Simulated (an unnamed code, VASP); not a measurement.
## PtW3: VASP beside the unnamed code

Contents of INCAR:

```
SYSTEM = PtW3
PREC = Accurate
ENCUT = 520
EDIFF = 1E-7
ISMEAR = 0
SIGMA = 0.1
LREAL = .FALSE.
LASPH = .TRUE.
NELM = 100
ALGO = Fast
ISIF = 2
LWAVE = .FALSE.
LCHARG = .FALSE.
GGA = PS
NBANDS = 34
```

KPOINTS

```
Automatic mesh
0
G
  6 6 6
  0 0 0
```

File POSCAR:

```
PtW3
1.0
    0.0000000000      3.1630780202      3.1630780202
    3.1630780202      0.0000000000      3.1630780202
    3.1630780202      3.1630780202      0.0000000000
W Pt
3 1
Direct
    0.2500000000      0.2500000000      0.2500000000
    0.7500000000      0.7500000000      0.7500000000
    0.5000000000      0.5000000000      0.5000000000
    0.0000000000      0.0000000000      0.0000000000
```

Input for the unnamed code:

```yaml
crystal:
  lattice:
    - [0.0, 3.1630780202, 3.1630780202]
    - [3.1630780202, 0.0, 3.1630780202]
    - [3.1630780202, 3.1630780202, 0.0]
  atoms:
    - { symbol: W, position: [0.25, 0.25, 0.25] }
    - { symbol: W, position: [0.75, 0.75, 0.75] }
    - { symbol: W, position: [0.5, 0.5, 0.5] }
    - { symbol: Pt, position: [0.0, 0.0, 0.0] }
basis:
  ecutwfc: 420
kpoints:
  mp_grid: { grid: [6, 6, 6] }
hamiltonian:
  xc: pbesol
scf:
  occupations: { method: gaussian, width: 0.1 }
output:
  forces: true
  stress: true
  eigenvalues: true
```

Alike in both runs: task single point; functional PBEsol; k mesh 6 × 6 × 6; occupations gaussian, width 0.1 eV; no spin polarisation.

```csv
,VASP,unnamed code
version,VASP 6.6.1,unnamed code
potentials or method,"VASP PAW PBE potentials, release 64 (W_sv, Pt)","scalar-relativistic, plane waves, PAW"
plane-wave cutoff (eV),520,420
valence electrons in the cell,52,60
```

The unnamed code gave:

| Item | Value |
| --- | --- |
| gap on the k mesh at the Fermi level (eV) | none |
| pressure (GPa) | -2.8 |

**Question.** Which values does VASP return?

**Answer.** gap on the k mesh at the Fermi level (eV): none; pressure (GPa): -2.5.

A gap of «none» marks a metal or a gap that the smearing closes. The two sets of potentials don't hold the same shells in valence.

Caveats: the PAW data sets were made with another functional, which shifts forces and pressure a little (VASP). Spin-orbit coupling is left out, which matters for the levels of Pt, W.

Run times:

|  | VASP | unnamed code |
| --- | --- | --- |
| wall time | not given | 5.5 s |
| run on | 1 core | 1 thread |
| processor | Intel Xeon Platinum 8488C (Sapphire Rapids) | not recorded |
| launch command | `mpirun -np 1 vasp_std > vasp.out` | `dft run input.yaml --threads 1 --pin off --max-ram 1331MiB --backend cpu --events-out ev --progress --plain --runs-dir out` |

Each time is that of a single run on a shared host, so it is rough. A run may also have computed things that aren't shown. The unnamed code was a development build. These times show the scale of the cost.
